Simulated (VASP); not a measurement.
# ScF3 (Pm-3m) in VASP: notebook

One crystal, ScF3, is run at these levels: PBE; tasks: Born charges and dielectric tensor, band structure.

Everything below comes from runs of VASP 6.6.1. Logs are shortened: lines on timing, memory, paths and dates and some standing lists are left out, and cuts for length are marked.

## Step 1: The structure

The structure is cubic, space group Pm-3m (No. 221). Conventional cell: a = 4.012 Å, b = 4.012 Å, c = 4.012 Å, α = 90.00°, β = 90.00°, γ = 90.00°. Sc (site symmetry m-3m) has 6 F at 2.01 Å as nearest neighbours. F (site symmetry 4/mmm) is surrounded by 2 Sc at 2.01 Å.

## Step 2: Born charges and dielectric tensor, PBE

File INCAR:

```
SYSTEM = ScF3
  PREC = Accurate
  ENCUT = 520
  EDIFF = 1E-8
  ISMEAR = -1
  SIGMA = 0.05
  LREAL = .False.
  LASPH = .True.
  NELM = 100
  ALGO = Normal
  ISIF = 2
  LWAVE = .False.
  LCHARG = .False.
  GGA = PE
  LEPSILON = .True.
  IBRION = 8
```

File KPOINTS:

```
Automatic mesh
0
Gamma
  7 7 7
  0 0 0
```

File POSCAR:

```
ScF3
1.0
    4.0124500000      0.0000000000      0.0000000000
    0.0000000000      4.0124500000      0.0000000000
    0.0000000000      0.0000000000      4.0124500000
Sc F
1 3
Direct
    0.0000000000      0.0000000000      0.0000000000
    0.0000000000      0.0000000000      0.5000000000
    0.0000000000      0.5000000000      0.0000000000
    0.5000000000      0.0000000000      0.0000000000
```

Potentials or basis: VASP PAW PBE potentials, release 64 (Sc_sv, F).

Run with:

```bash
$ cat potpaw_PBE.64/Sc_sv/POTCAR potpaw_PBE.64/F/POTCAR > POTCAR
$ mpirun -np 1 vasp_std > vasp.out
```

OUTCAR:

```text
SYSTEM = ScF3
   PREC = Accurate
   ENCUT = 520
   EDIFF = 1E-8
   ISMEAR = -1
   LREAL = .False.
   LASPH = .True.
   NELM = 100
   ISIF = 2
   GGA = PE
   LEPSILON = .True.
   IBRION = 8

 ion  position               nearest neighbor table
   1  0.000  0.000  0.000-   2 2.01   3 2.01   4 2.01   2 2.01   3 2.01   4 2.01
   2  0.000  0.000  0.500-   1 2.01   1 2.01
   3  0.000  0.500  0.000-   1 2.01   1 2.01
   4  0.500  0.000  0.000-   1 2.01   1 2.01

  LATTYP: Found a simple cubic cell.
 ALAT       =     4.0124500000

  Lattice vectors:

 A1 = (   4.0124500000,   0.0000000000,   0.0000000000)
 A2 = (   0.0000000000,   4.0124500000,   0.0000000000)
 A3 = (   0.0000000000,   0.0000000000,   4.0124500000)

Analysis of symmetry for initial positions (statically):
=====================================================================
 Subroutine PRICEL returns:
 Original cell was already a primitive cell.

 Routine SETGRP: Setting up the symmetry group for a
 simple cubic supercell.

 Subroutine GETGRP returns: Found 48 space group operations
 (whereof 48 operations were pure point group operations)
 out of a pool of 48 trial point group operations.

The static configuration has the point symmetry O_h .

Analysis of symmetry for dynamics (positions and initial velocities):
=====================================================================
 Subroutine PRICEL returns:
 Original cell was already a primitive cell.

 Routine SETGRP: Setting up the symmetry group for a
 simple cubic supercell.

 Subroutine GETGRP returns: Found 48 space group operations
 (whereof 48 operations were pure point group operations)
 out of a pool of 48 trial point group operations.

The dynamic configuration has the point symmetry O_h .

 Subroutine INISYM returns: Found 48 space group operations
 (whereof 48 operations are pure point group operations),
 and found     1 'primitive' translations

----------------------------------------------------------------------------------------

                                     Primitive cell

  volume of cell :      64.5995

  direct lattice vectors                    reciprocal lattice vectors
     4.012450000  0.000000000  0.000000000     0.249224289  0.000000000  0.000000000
     0.000000000  4.012450000  0.000000000     0.000000000  0.249224289  0.000000000
     0.000000000  0.000000000  4.012450000     0.000000000  0.000000000  0.249224289

  length of vectors
     4.012450000  4.012450000  4.012450000     0.249224289  0.249224289  0.249224289

  position of ions in fractional coordinates (direct lattice)
     0.000000000  0.000000000  0.000000000
     0.000000000  0.000000000  0.500000000
     0.000000000  0.500000000  0.000000000
     0.500000000  0.000000000  0.000000000

  ion indices of the primitive-cell ions
   primitive index   ion index
                 1           1
                 2           2
                 3           3
                 4           4

----------------------------------------------------------------------------------------

 KPOINTS: Automatic mesh

Automatic generation of k-mesh.
 Grid dimensions read from file:
 generate k-points for:    7    7    7

 Generating k-lattice:

  Cartesian coordinates                     Fractional coordinates (reciprocal lattice)
     0.035603470  0.000000000  0.000000000     0.142857143  0.000000000  0.000000000
     0.000000000  0.035603470  0.000000000     0.000000000  0.142857143  0.000000000
     0.000000000  0.000000000  0.035603470     0.000000000  0.000000000  0.142857143

[... 608 lines left out ...]

--------------------------------------- Ionic step        2  -------------------------------------------

------------------------ aborting loop because EDIFF is reached ----------------------------------------

--------------------------------------- Ionic step        3  -------------------------------------------

------------------------ aborting loop because EDIFF is reached ----------------------------------------

 PIEZOELECTRIC TENSOR FIELD DIRECTION 3  (e Angst)
 -----------------------------------------------------------------------------
     0.00088  0.00000  0.00000           (  0.00003  0.00000  0.00000)
     0.00000  0.00088  0.00000           (  0.00000  0.00003  0.00000)
     0.00000 -0.00000 -0.00214           (  0.00000  0.00000  0.00009)

 PIEZOELECTRIC TENSOR FIELD DIRECTION 3  (C/m^2)
 -----------------------------------------------------------------------------
     0.00022  0.00000  0.00000
     0.00000  0.00022  0.00000
     0.00000 -0.00000 -0.00053

--------------------------------------- Ionic step        4  -------------------------------------------

------------------------ aborting loop because EDIFF is reached ----------------------------------------

[... ionic steps 5 to 6 ...]

--------------------------------------- Ionic step        7  -------------------------------------------

------------------------ aborting loop because EDIFF is reached ----------------------------------------

[... ionic steps 8 to 8 ...]

--------------------------------------- Ionic step        9  -------------------------------------------

 Free energy of the ion-electron system (eV)
  ---------------------------------------------------
  ---------------------------------------------------
  free energy    TOTEN  =        -0.54384501 eV

  energy without entropy =       -0.54384501

------------------------ aborting loop because EDIFF is reached ----------------------------------------

 INTERNAL STRAIN TENSOR  FOR ION    2  DIRECTION 3   (eV/Angst):
 -----------------------------------------------------------------------------
     0.01809  0.00000  0.00000
     0.00000  0.01809 -0.00000
    -0.00000  0.00000 -0.04221

 MACROSCOPIC STATIC DIELECTRIC TENSOR (including local field effects in DFT)
 ------------------------------------------------------
           2.239375     0.000000     0.000000
          -0.000000     2.239375     0.000000
           0.000000    -0.000000     2.239375
 ------------------------------------------------------

 PIEZOELECTRIC TENSOR (including local field effects)  for field in x, y, z        (e  Angst)
          XX          YY          ZZ          XY          YZ          ZX
  --------------------------------------------------------------------------------
  x     0.00000     0.00000     0.00000     0.00000     0.00000     0.00000
  y     0.00000     0.00000     0.00000     0.00000     0.00000     0.00000
  z     0.00000     0.00000     0.00000     0.00000     0.00000     0.00000

 PIEZOELECTRIC TENSOR (including local field effects)  for field in x, y, z        (C/m^2)
          XX          YY          ZZ          XY          YZ          ZX
  --------------------------------------------------------------------------------
  x     0.00000     0.00000     0.00000     0.00000     0.00000     0.00000
  y     0.00000     0.00000     0.00000     0.00000     0.00000     0.00000
  z     0.00000     0.00000     0.00000     0.00000     0.00000     0.00000

 BORN EFFECTIVE CHARGES (including local field effects) (in |e|, cummulative output)
 ---------------------------------------------------------------------------------
 ion    1
    1     3.99010     0.00000     0.00000
    2     0.00000     3.99010     0.00000
    3     0.00000     0.00000     3.99010
 ion    2
    1    -0.65022     0.00000    -0.00000
    2     0.00000    -0.65022     0.00000
    3    -0.00000    -0.00000    -2.68966
 ion    3
    1    -0.65022     0.00000     0.00000
    2     0.00000    -2.68966     0.00000
    3    -0.00000    -0.00000    -0.65022
 ion    4
    1    -2.68966     0.00000     0.00000
    2     0.00000    -0.65022    -0.00000
    3     0.00000     0.00000    -0.65022

 INTERNAL STRAIN TENSOR FOR ION    4 for displacements in x,y,z  (eV/Angst):
          X           Y           Z          XY          YZ          ZX
  --------------------------------------------------------------------------------
  x     0.00000     0.00000     0.00000     0.00000     0.00000     0.00000
  y     0.00000     0.00000     0.00000     0.00000     0.00000     0.00000
  z     0.00000     0.00000     0.00000     0.00000     0.00000     0.00000

 SECOND DERIVATIVES (NOT SYMMETRIZED)
 ------------------------------------
               1X          1Y          1Z          2X          2Y          2Z          3X          3Y          3Z          4X          4Y          4Z
  1X    -9.920528    0.000000    0.000000   -0.012226   -0.000000    0.000000   -0.012226   -0.000000    0.000000    9.944980    0.000000   -0.000000
  1Y    -0.000000   -9.920528    0.000000   -0.000000   -0.012226   -0.000000    0.000000    9.944980    0.000000    0.000000   -0.012226    0.000000
  1Z     0.000000    0.000000   -9.920528   -0.000000   -0.000000    9.944980    0.000000    0.000000   -0.012226    0.000000    0.000000   -0.012226
  2X    -0.036535    0.000000    0.000000   -1.308404    0.000000    0.000000   -0.425660    0.000000    0.000000    1.770600    0.000000    0.000000
  2Y     0.000000   -0.036535    0.000000    0.000000   -1.308404    0.000000    0.000000    1.770600    0.000000    0.000000   -0.425660    0.000000
  2Z     0.000000    0.000000    9.926103    0.000000   -0.000000  -13.450591    0.000000   -0.000000    1.762244   -0.000000    0.000000    1.762244
  3X    -0.036535    0.000000    0.000000   -0.425660    0.000000    0.000000   -1.308404    0.000000    0.000000    1.770600    0.000000    0.000000
  3Y     0.000000    9.926103   -0.000000   -0.000000    1.762244    0.000000    0.000000  -13.450591    0.000000   -0.000000    1.762244    0.000000
  3Z     0.000000    0.000000   -0.036535    0.000000    0.000000    1.770600    0.000000    0.000000   -1.308404    0.000000    0.000000   -0.425660
  4X     9.926103    0.000000   -0.000000    1.762244   -0.000000   -0.000000    1.762244   -0.000000    0.000000  -13.450591    0.000000   -0.000000
  4Y     0.000000   -0.036535    0.000000    0.000000   -0.425660    0.000000    0.000000    1.770600    0.000000    0.000000   -1.308404    0.000000
  4Z     0.000000    0.000000   -0.036535    0.000000    0.000000    1.770600    0.000000    0.000000   -0.425660    0.000000    0.000000   -1.308404

 Eigenvectors and eigenvalues of the dynamical matrix
 ----------------------------------------------------

   1 f  =   14.829203 THz    93.174632 2PiTHz  494.648975 cm-1    61.328629 meV
             X         Y         Z           dx          dy          dz
      0.000000  0.000000  0.000000    -0.162986    0.412097   -0.000000
      0.000000  0.000000  2.006225    -0.037588    0.095039    0.000000
      0.000000  2.006225  0.000000    -0.037588   -0.822707   -0.000000
      2.006225  0.000000  0.000000     0.325383    0.095039   -0.000000
[... 71 lines left out ...]
  12 f/i=    0.021322 THz     0.133972 2PiTHz    0.711234 cm-1     0.088182 meV
             X         Y         Z           dx          dy          dz
      0.000000  0.000000  0.000000    -0.634096   -0.188764    0.006225
      0.000000  0.000000  2.006225    -0.415541   -0.123702    0.004061
      0.000000  2.006225  0.000000    -0.415541   -0.123132    0.004080
      2.006225  0.000000  0.000000    -0.413627   -0.123702    0.004080

--------------------------------------------------------------------------------------------------------

 MACROSCOPIC STATIC DIELECTRIC TENSOR IONIC CONTRIBUTION
 ------------------------------------------------------
           5.893051    -0.000000     0.000000
          -0.000000     5.893051     0.000000
           0.000000     0.000000     5.893051
 ------------------------------------------------------

 ELASTIC MODULI CONTR FROM IONIC RELAXATION (kBar)
 Direction    XX          YY          ZZ          XY          YZ          ZX
 --------------------------------------------------------------------------------
 XX           0.0000      0.0000      0.0000      0.0000      0.0000      0.0000
 YY           0.0000      0.0000      0.0000      0.0000      0.0000      0.0000
 ZZ           0.0000      0.0000      0.0000      0.0000      0.0000      0.0000
 XY           0.0000      0.0000      0.0000      0.0000      0.0000      0.0000
 YZ           0.0000      0.0000      0.0000      0.0000      0.0000      0.0000
 ZX           0.0000      0.0000      0.0000      0.0000      0.0000      0.0000
 --------------------------------------------------------------------------------

 PIEZOELECTRIC TENSOR IONIC CONTR  for field in x, y, z        (C/m^2)
          XX          YY          ZZ          XY          YZ          ZX
  --------------------------------------------------------------------------------
  x     0.00000     0.00000     0.00000     0.00000     0.00000     0.00000
  y     0.00000     0.00000     0.00000     0.00000     0.00000     0.00000
  z     0.00000     0.00000     0.00000     0.00000     0.00000     0.00000
```

It took 16 min on 1 thread of AMD EPYC 7R43 (Zen 3), shared host; peak memory 0.35 GiB.

What came out:

```yaml
Band_gap_on_the_k_mesh: 6.35 eV, indirect (least direct gap 6.84 eV)
Electronic_dielectric_tensor_diagonal: 2.24
Born_charges_mean_of_the_diagonal: Sc +3.99; F -1.33 e
Highest_phonon_frequency_at_Γ_LO-TO_splitting_left_out: 495 cm⁻¹
```

Levels at points of the mesh, in eV from the valence-band top:
```csv
k point,band 12,band 13,band 14,band 15,band 16,band 17,band 18,band 19,band 20
"(0.00, 0.00, 0.00)",-0.54,-0.54,-0.49,-0.49,-0.49,6.35,6.35,6.35,7.93
```

Phonon frequencies in cm⁻¹ (negative: imaginary):
```csv
q point,frequencies
"(0.000, 0.000, 0.000)",-1 -1 -1 112 112 112 181 181 181 495 495 495
```

Electronic dielectric tensor:
```
2.24 0.00 0.00
0.00 2.24 0.00
0.00 0.00 2.24
```

Born effective charge tensors (e):
atom 1, Sc
```
3.99 0.00 0.00
0.00 3.99 0.00
0.00 0.00 3.99
```
atom 2, F
```
-0.65  0.00  0.00
 0.00 -0.65  0.00
 0.00  0.00 -2.69
```
atom 3, F
```
-0.65  0.00  0.00
 0.00 -2.69  0.00
 0.00  0.00 -0.65
```
atom 4, F
```
-2.69  0.00  0.00
 0.00 -0.65  0.00
 0.00  0.00 -0.65
```

Caveat: an odd mesh through Γ misses points on the zone boundary, where band edges often lie.

(Part 1 of 2 ends here.)
